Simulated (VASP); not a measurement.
# AgB2 (P6/mmm) in VASP: further runs

Runs on AgB2. Level: PBE. Tasks: single point, relaxation of cell and atoms.

Everything below comes from runs of VASP 6.6.1. Logs are shortened: lines on timing, memory, paths and dates and some standing lists are left out, and cuts for length are marked.

### 1 The cell of the first run

The structure is hexagonal, space group P6/mmm (No. 191). Conventional cell: a = 3.022 Å, b = 3.022 Å, c = 4.058 Å, α = 90.00°, β = 90.00°, γ = 120.00°. Ag (site symmetry 6/mmm) has 12 B at 2.68 Å and 6 Ag at 3.02 Å within 3.5 Å. B (site symmetry -6m2) has 3 B at 1.74 Å within 2.3 Å.

### 2 Single point, PBE

File INCAR:

```
PREC     = Accurate       # precision mode
ENCUT    = 520            # plane-wave cutoff, eV
EDIFF    = 1E-6           # SCF threshold, eV
ISMEAR   = 0              # smearing method
SIGMA    = 0.1            # smearing width, eV
LREAL    = False          # projectors in reciprocal space
LASPH    = True           # aspherical terms in the spheres
NELM     = 100            # most SCF steps
ALGO     = Normal         # electronic algorithm
ISIF     = 2              # what is computed and relaxed
LWAVE    = False          # write WAVECAR
LCHARG   = False          # write CHGCAR
GGA      = PE             # functional
NBANDS   = 16             # bands
```

File KPOINTS:

```
Automatic mesh
0
Gamma
  18 18 10
```

File POSCAR:

```
AgB2
1.0
    3.0223014193      0.0000000000      0.0000000000
   -1.5111507097      2.6173898070      0.0000000000
    0.0000000000      0.0000000000      4.0580471223
Ag B
1 2
Direct
    0.0000000000      0.0000000000      0.0000000000
    0.3333333333      0.6666666667      0.5000000000
    0.6666666667      0.3333333333      0.5000000000
```

Potentials or basis: VASP PAW PBE potentials, release 64 (Ag, B).

Run with:

```
cat potpaw_PBE.64/Ag/POTCAR potpaw_PBE.64/B/POTCAR > POTCAR
mpirun -np 1 vasp_std > vasp.out
```

OUTCAR:

```text
PREC = Accurate
   ENCUT = 520
   EDIFF = 1E-6
   ISMEAR = 0
   LREAL = False
   LASPH = True
   NELM = 100
   ISIF = 2
   GGA = PE

 ion  position               nearest neighbor table
   1  0.000  0.000  0.000-   2 2.68   3 2.68   2 2.68   3 2.68   3 2.68   3 2.68   2 2.68   2 2.68
                             3 2.68   3 2.68   2 2.68   2 2.68
   2  0.333  0.667  0.500-   3 1.74   3 1.74   3 1.74   1 2.68   1 2.68   1 2.68   1 2.68   1 2.68
                             1 2.68
   3  0.667  0.333  0.500-   2 1.74   2 1.74   2 1.74   1 2.68   1 2.68   1 2.68   1 2.68   1 2.68
                             1 2.68

  LATTYP: Found a hexagonal cell.
 ALAT       =     3.0223014193
 C/A-ratio  =     1.3427009948

  Lattice vectors:

 A1 = (   3.0223014193,   0.0000000000,   0.0000000000)
 A2 = (  -1.5111507097,   2.6173898070,   0.0000000000)
 A3 = (   0.0000000000,   0.0000000000,   4.0580471223)

Analysis of symmetry for initial positions (statically):
=====================================================================
 Subroutine PRICEL returns:
 Original cell was already a primitive cell.

 Routine SETGRP: Setting up the symmetry group for a
 hexagonal supercell.

 Subroutine GETGRP returns: Found 24 space group operations
 (whereof 24 operations were pure point group operations)
 out of a pool of 24 trial point group operations.

The static configuration has the point symmetry D_6h.

Analysis of symmetry for dynamics (positions and initial velocities):
=====================================================================
 Subroutine PRICEL returns:
 Original cell was already a primitive cell.

 Routine SETGRP: Setting up the symmetry group for a
 hexagonal supercell.

 Subroutine GETGRP returns: Found 24 space group operations
 (whereof 24 operations were pure point group operations)
 out of a pool of 24 trial point group operations.

The dynamic configuration has the point symmetry D_6h.

 Subroutine INISYM returns: Found 24 space group operations
 (whereof 24 operations are pure point group operations),
 and found     1 'primitive' translations

----------------------------------------------------------------------------------------

                                     Primitive cell

  volume of cell :      32.1013

  direct lattice vectors                    reciprocal lattice vectors
     3.022301419  0.000000000  0.000000000     0.330873682  0.191030010  0.000000000
    -1.511150710  2.617389807  0.000000000     0.000000000  0.382060019  0.000000000
     0.000000000  0.000000000  4.058047122     0.000000000  0.000000000  0.246423950

  length of vectors
     3.022301419  3.022301419  4.058047122     0.382060019  0.382060019  0.246423950

  position of ions in fractional coordinates (direct lattice)
     0.000000000  0.000000000  0.000000000
     0.333333333  0.666666667  0.500000000
     0.666666667  0.333333333  0.500000000

  ion indices of the primitive-cell ions
   primitive index   ion index
                 1           1
                 2           2
                 3           3

----------------------------------------------------------------------------------------

 KPOINTS: Automatic mesh

Automatic generation of k-mesh.
 Grid dimensions read from file:
 generate k-points for:   18   18   10

 Generating k-lattice:

  Cartesian coordinates                     Fractional coordinates (reciprocal lattice)
     0.018381871  0.010612778  0.000000000     0.055555556 -0.000000000  0.000000000
     0.000000000  0.021225557  0.000000000     0.000000000  0.055555556  0.000000000
     0.000000000  0.000000000  0.024642395     0.000000000  0.000000000  0.100000000

  Length of vectors
     0.021225557  0.021225557  0.024642395

  Shift w.r.t. Gamma in fractional coordinates (k-lattice)
     0.000000000  0.000000000  0.000000000

 Subroutine IBZKPT returns following result:
 ===========================================

 Found    222 irreducible k-points:

 Following reciprocal coordinates:
            Coordinates               Weight
  0.000000  0.000000  0.000000      1.000000
  0.055556 -0.000000  0.000000      6.000000
  0.111111 -0.000000  0.000000      6.000000
  0.166667 -0.000000  0.000000      6.000000
  0.222222  0.000000  0.000000      6.000000
  0.277778 -0.000000  0.000000      6.000000
[... 16 lines left out ...]
  0.333333  0.111111  0.000000     12.000000
  0.388889  0.111111  0.000000     12.000000
 [... further k-points ...]
   k-points           NKPTS =    222   k-points in BZ     NKDIM =    222   number of bands    NBANDS=     16
   number of dos      NEDOS =    301   number of ions     NIONS =      3
   total plane-waves  NPLWV =  17280
   dimension x,y,z NGX =    24 NGY =   24 NGZ =   30
   dimension x,y,z NGXF=    48 NGYF=   48 NGZF=   60
   ions per type =               1   2
   NGX,Y,Z   is equivalent  to a cutoff of  13.20, 13.20, 12.29 a.u.
   NGXF,Y,Z  is equivalent  to a cutoff of  26.40, 26.40, 24.58 a.u.
 SYSTEM =  unknown system
   PREC   = accura    normal or accurate (medium, high low for compatibility)
   ISTART =      0    job   : 0-new  1-cont  2-samecut
   ICHARG =      2    charge: 1-file 2-atom 10-const
   ISPIN  =      1    spin polarized calculation?
   LNONCOLLINEAR =      F non collinear calculations
   LSORBIT =      F    spin-orbit coupling
   LASPH  =      T    aspherical Exc in radial PAW
   ENCUT  =  520.0 eV  38.22 Ry    6.18 a.u.   5.62  5.62  7.55*2*pi/ulx,y,z
   NELM   =    100;   NELMIN=  2; NELMDL= -5     # of ELM steps
   EDIFF  = 0.1E-05   stopping-criterion for ELM
   LREAL  =      F    real-space projection
   EDIFFG = 0.1E-04   stopping-criterion for IOM
   NSW    =      0    number of steps for IOM
   IBRION =     -1    ionic relax: 0-MD 1-quasi-New 2-CG
   NFREE  =      0    steps in history (QN), initial steepest desc. (CG)
   ISIF   =      2    stress and relaxation
   ISYM   =      2    0-nonsym 1-usesym 2-fastsym
   POTIM  = 0.5000    time-step for ionic-motion
   TEBEG  =    0.0;   TEEND  =   0.0 temperature during run
   PSTRESS=    0.0 pullay stress
   NELECT =      17.0000    total number of electrons
   NUPDOWN=      -1.0000    fix difference up-down
   EMIN   =  10.00;   EMAX   =-10.00  energy-range for DOS
   EFERMI =   0.00;   METHOD = LEGACY
   ISMEAR =     0;   SIGMA  =   0.10  broadening in eV -4-tet -1-fermi 0-gaus
   EFERMI_NEDOS =   21; number of points for ismear=-14 and -15
   IALGO  =     38    algorithm
   IMIX   =      4    mixing-type and parameters
     AMIX     =   0.40;   BMIX     =  1.00
     AMIX_MAG =   1.60;   BMIX_MAG =  1.00
  volume/ion in A,a.u.               =      10.70        72.21
  Fermi-wavevector in a.u.,A,eV,Ry     =   1.324494  2.502931 23.868494  1.754285
  Thomas-Fermi vector in A             =   2.454025
   LORBIT       =      0    0 simple, 1 ext, 2 COOP (PROOUT), +10 PAW based schemes
   GGA     = PE    functional components
   LHFCALC =     F    Hartree Fock is set to
   AEXX    =    0.0000 exact exchange contribution
   IVDW    =     0    specifies the selected vdW correction
   LEPSILON=     F    determine dielectric tensor
   LRPA    =     F    only Hartree local field effects (RPA)
 non-spin polarized calculation
 Gauss-broadening in eV      SIGMA  =   0.10
  energy-cutoff  :      520.00
  volume of cell :       32.10
 maximum number of plane-waves:       891
 NGX is ok and might be reduce to    24
   NGX = 11   NGY = 11   NGZ = 15

 number of electron      16.9999995 magnetization

 Free energy of the ion-electron system (eV)
  ---------------------------------------------------
  ext. energy  EPLUGINS =         0.00000000
  ---------------------------------------------------
  free energy    TOTEN  =       -14.57123507 eV

  energy without entropy =      -14.56598997  energy(sigma->0) =      -14.56861252

 E-fermi :   7.0540     XC(G=0): -11.9979

 val. band max:        7.0531926747   @ k =   0.3889   0.1667   0.3000
 cond. band min:       7.0616252133   @ k =   0.2778  -0.0000   0.4000
 fundamental gap:      0.0084325386
 Fermi energy:         7.0539778362

 k-point     1 :       0.0000    0.0000    0.0000
  band No.  band energies     occupation
      1      -4.9894      2.00000
      2       1.3690      2.00000
      3       2.2487      2.00000
      4       2.2487      2.00000
      5       3.1832      2.00000
      6       3.1832      2.00000
[... 8 lines left out ...]
     15      23.6401      0.00000
     16      24.7010      0.00000

 k-point     2 :       0.0556   -0.0000    0.0000
  band No.  band energies     occupation
      1      -4.9331      2.00000
      2       1.4106      2.00000
      3       2.2177      2.00000
      4       2.2842      2.00000
      5       2.7895      2.00000
      6       3.1749      2.00000
[... 8 lines left out ...]
     15      23.8322      0.00000
     16      24.5134      0.00000

 k-point     3 :       0.1111   -0.0000    0.0000
  band No.  band energies     occupation
      1      -4.7649      2.00000
      2       1.5243      2.00000
      3       2.1330      2.00000
      4       2.3883      2.00000
      5       2.4005      2.00000
      6       3.1509      2.00000
[... 8 lines left out ...]
     15      23.9127      0.00000
     16      24.2776      0.00000

 k-point     4 :       0.1667   -0.0000    0.0000
  band No.  band energies     occupation
      1      -4.4871      2.00000
      2       1.6581      2.00000
      3       2.0318      2.00000
      4       2.0693      2.00000
      5       2.5535      2.00000
      6       3.1143      2.00000
[... 8 lines left out ...]
     15      23.0446      0.00000
     16      23.8719      0.00000

 k-point     5 :       0.2222    0.0000    0.0000
  band No.  band energies     occupation
      1      -4.1035      2.00000
      2       1.6507      2.00000
      3       1.7952      2.00000
      4       2.0328      2.00000
      5       2.7671      2.00000
      6       3.0699      2.00000
[... 8 lines left out ...]
     15      22.1009      0.00000
     16      22.8289      0.00000

 k-point     6 :       0.2778   -0.0000    0.0000
  band No.  band energies     occupation
      1      -3.6192      2.00000
      2       1.4655      2.00000
      3       1.5763      2.00000
      4       2.0710      2.00000
      5       3.0112      2.00000
      6       3.0231      2.00000
[... 8 lines left out ...]
     15      21.2121      0.00000
     16      22.5224      0.00000
[... 267 lines left out ...]
 k-point    21 :       0.2222    0.1111    0.0000
  band No.  band energies     occupation
      1      -3.4590      2.00000
      2       1.4973      2.00000
      3       1.5691      2.00000
      4       2.0524      2.00000
      5       2.9240      2.00000
      6       3.0613      2.00000
[... 8 lines left out ...]
     15      20.0941      0.00000
     16      21.4419      0.00000

 k-point    22 :       0.2778    0.1111    0.0000
  band No.  band energies     occupation
      1      -2.8841      2.00000
      2       1.2029      2.00000
      3       1.4416      2.00000
      4       1.9782      2.00000
      5       2.8499      2.00000
      6       3.2281      2.00000
[... 8 lines left out ...]
     15      19.7617      0.00000
     16      21.0716      0.00000

 k-point    23 :       0.3333    0.1111    0.0000
  band No.  band energies     occupation
      1      -2.2253      2.00000
      2       0.7350      2.00000
      3       1.3547      2.00000
      4       1.7574      2.00000
      5       2.7880      2.00000
      6       3.3970      2.00000
[... 8 lines left out ...]
     15      20.1239      0.00000
     16      21.4630      0.00000

 k-point    24 :       0.3889    0.1111    0.0000
  band No.  band energies     occupation
      1      -1.4971      2.00000
      2       0.0574      2.00000
      3       1.3046      2.00000
      4       1.5950      2.00000
      5       2.7468      2.00000
      6       3.5475      2.00000
[... 8 lines left out ...]
     15      19.9746      0.00000
     16      22.4801      0.00000

 [... further k-points ...]

------------------------ aborting loop because EDIFF is reached ----------------------------------------

  FORCE on cell =-STRESS in cart. coord.  units (eV):
  Direction    XX          YY          ZZ          XY          YZ          ZX
  --------------------------------------------------------------------------------------
  -------------------------------------------------------------------------------------
  Total       -0.0189706     -0.0189706     -0.0345144      0.0000000      0.0000000      0.0000000
  in kB       -0.9468228     -0.9468228     -1.7226151      0.0000000      0.0000000      0.0000000
  external PRESSURE =      -1.2054203 kB  Pullay stress =       0.0000000 kB

 VOLUME and BASIS-vectors are now :
 -----------------------------------------------------------------------------
  energy-cutoff  :      520.00
  volume of cell :       32.10
      direct lattice vectors                 reciprocal lattice vectors
     3.022301419  0.000000000  0.000000000     0.330873682  0.191030010  0.000000000
    -1.511150710  2.617389807  0.000000000     0.000000000  0.382060019  0.000000000
     0.000000000  0.000000000  4.058047122     0.000000000  0.000000000  0.246423950

 POSITION                                       TOTAL-FORCE (eV/Angst)
 -----------------------------------------------------------------------------------
      0.00000      0.00000      0.00000         0.000000      0.000000      0.000000
     -0.00000      1.74493      2.02902         0.000000      0.000000     -0.000000
      1.51115      0.87246      2.02902        -0.000000      0.000000      0.000000
 -----------------------------------------------------------------------------------
    total drift:                               -0.000000      0.000000      0.000000

  FREE ENERGIE OF THE ION-ELECTRON SYSTEM (eV)
  ---------------------------------------------------
  free  energy   TOTEN  =       -14.5712350664 eV

  energy  without entropy=      -14.5659899698  energy(sigma->0) =      -14.56861252
```

Wall time 29 s (1 thread of Intel Xeon 6975P-C (Granite Rapids), shared host); peak memory 0.23 GiB.

Results:

```
Free energy            : -14.5712 eV
Pressure               : -0.1 GPa
Band gap on the k mesh : zero (an odd number of electrons rules out a gap without spin polarisation)
```

Levels at points of the mesh, in eV from the Fermi level:
| k point | band 7 | band 8 | band 9 | band 10 | band 11 | band 12 |
| --- | --- | --- | --- | --- | --- | --- |
| (0.00, 0.00, 0.00) | -3.75 | 1.30 | 1.30 | 1.30 | 7.54 | 7.54 |
| (0.50, 0.00, 0.00) | -2.68 | -1.65 | 2.51 | 2.91 | 3.93 | 5.88 |
| (0.00, 0.00, 0.50) | -4.00 | 0.99 | 0.99 | 7.49 | 8.72 | 8.72 |
| (0.50, 0.00, 0.50) | -2.66 | -2.56 | -0.33 | 1.34 | 6.42 | 9.28 |

### 3 Relaxation of cell and atoms, PBE

File INCAR:

```
SYSTEM = AgB2
ALGO = Normal
EDIFF = 1E-7
EDIFFG = -0.005
ENCUT = 600
GGA = PE
IBRION = 2
ISIF = 3
ISMEAR = 0
LASPH = .True.
LCHARG = .False.
LREAL = .False.
LWAVE = .False.
NELM = 100
NSW = 100
PREC = Accurate
SIGMA = 0.1
```

File KPOINTS:

```
k-points
0
Gamma
  18 18 10
  0 0 0
```

File POSCAR:

```
AgB2
1.0
    3.0189362271      0.0000000000      0.0000000000
   -1.5094681136      2.6144754650      0.0000000000
    0.0000000000      0.0000000000      4.0704301738
Ag B
1 2
Direct
    0.0000000000      0.0000000000      0.0000000000
    0.3333333333      0.6666666667      0.5000000000
    0.6666666667      0.3333333333      0.5000000000
```

Potentials or basis: VASP PAW PBE potentials, release 64 (Ag, B).

Run with:

```
cat potpaw_PBE.64/Ag/POTCAR potpaw_PBE.64/B/POTCAR > POTCAR
mpirun -np 1 vasp_std > vasp.out
```

Wall time 81 s (1 thread of Intel Xeon 6975P-C (Granite Rapids), shared host); peak memory 0.25 GiB.

It converged, with:

| Item | Value |
| --- | --- |
| Free energy | -14.5724 eV |
| Relaxed volume | 10.69 Å³/atom |
| Relaxed cell | a = 3.022 Å, b = 3.022 Å, c = 4.054 Å, α = 90.00°, β = 90.00°, γ = 120.00° |
| Space group after relaxing (to 0.1 Å) | P6/mmm (No. 191) |
| Energy gained by relaxing | 0.1 meV/atom |
| Ionic steps | 6 |
| Pressure after relaxing | 0.0 GPa |
| Band gap on the k mesh | zero (an odd number of electrons rules out a gap without spin polarisation) |

The path:
```csv
step,energy change (eV),largest force (eV/Å),pressure (GPa),volume (Å³)
1,0.0000,0.0000,-0.08,32.13
2,-0.0002,0.0000,-0.08,32.10
3,-0.0003,0.0000,-0.09,32.08
4,-0.0003,0.0000,-0.08,32.08
5,-0.0003,0.0000,0.08,32.05
6,-0.0003,0.0000,0.00,32.06
```

Final structure:
```cif
data_structure
_symmetry_space_group_name_H-M 'P 1'
_symmetry_Int_Tables_number 1
_cell_length_a 3.0219
_cell_length_b 3.0219
_cell_length_c 4.0543
_cell_angle_alpha 90.000
_cell_angle_beta 90.000
_cell_angle_gamma 120.000
_cell_volume 32.06
loop_
_atom_site_label
_atom_site_type_symbol
_atom_site_fract_x
_atom_site_fract_y
_atom_site_fract_z
_atom_site_occupancy
Ag1 Ag 0.00000 0.00000 0.00000 1
B1 B 0.33333 0.66667 0.50000 1
B2 B 0.66667 0.33333 0.50000 1
```

Levels at points of the mesh, in eV from the Fermi level:
```csv
k point,band 6,band 7,band 8,band 9,band 10,band 11
"(0.00, 0.00, 0.00)",-3.87,-3.75,1.30,1.30,1.31,7.54
"(0.50, 0.00, 0.00)",-3.33,-2.68,-1.65,2.51,2.92,3.94
"(0.00, 0.00, 0.50)",-4.01,-4.01,0.99,0.99,7.51,8.72
"(0.50, 0.00, 0.50)",-3.33,-2.66,-2.57,-0.33,1.34,6.42
```

[end of part 1 of 2]
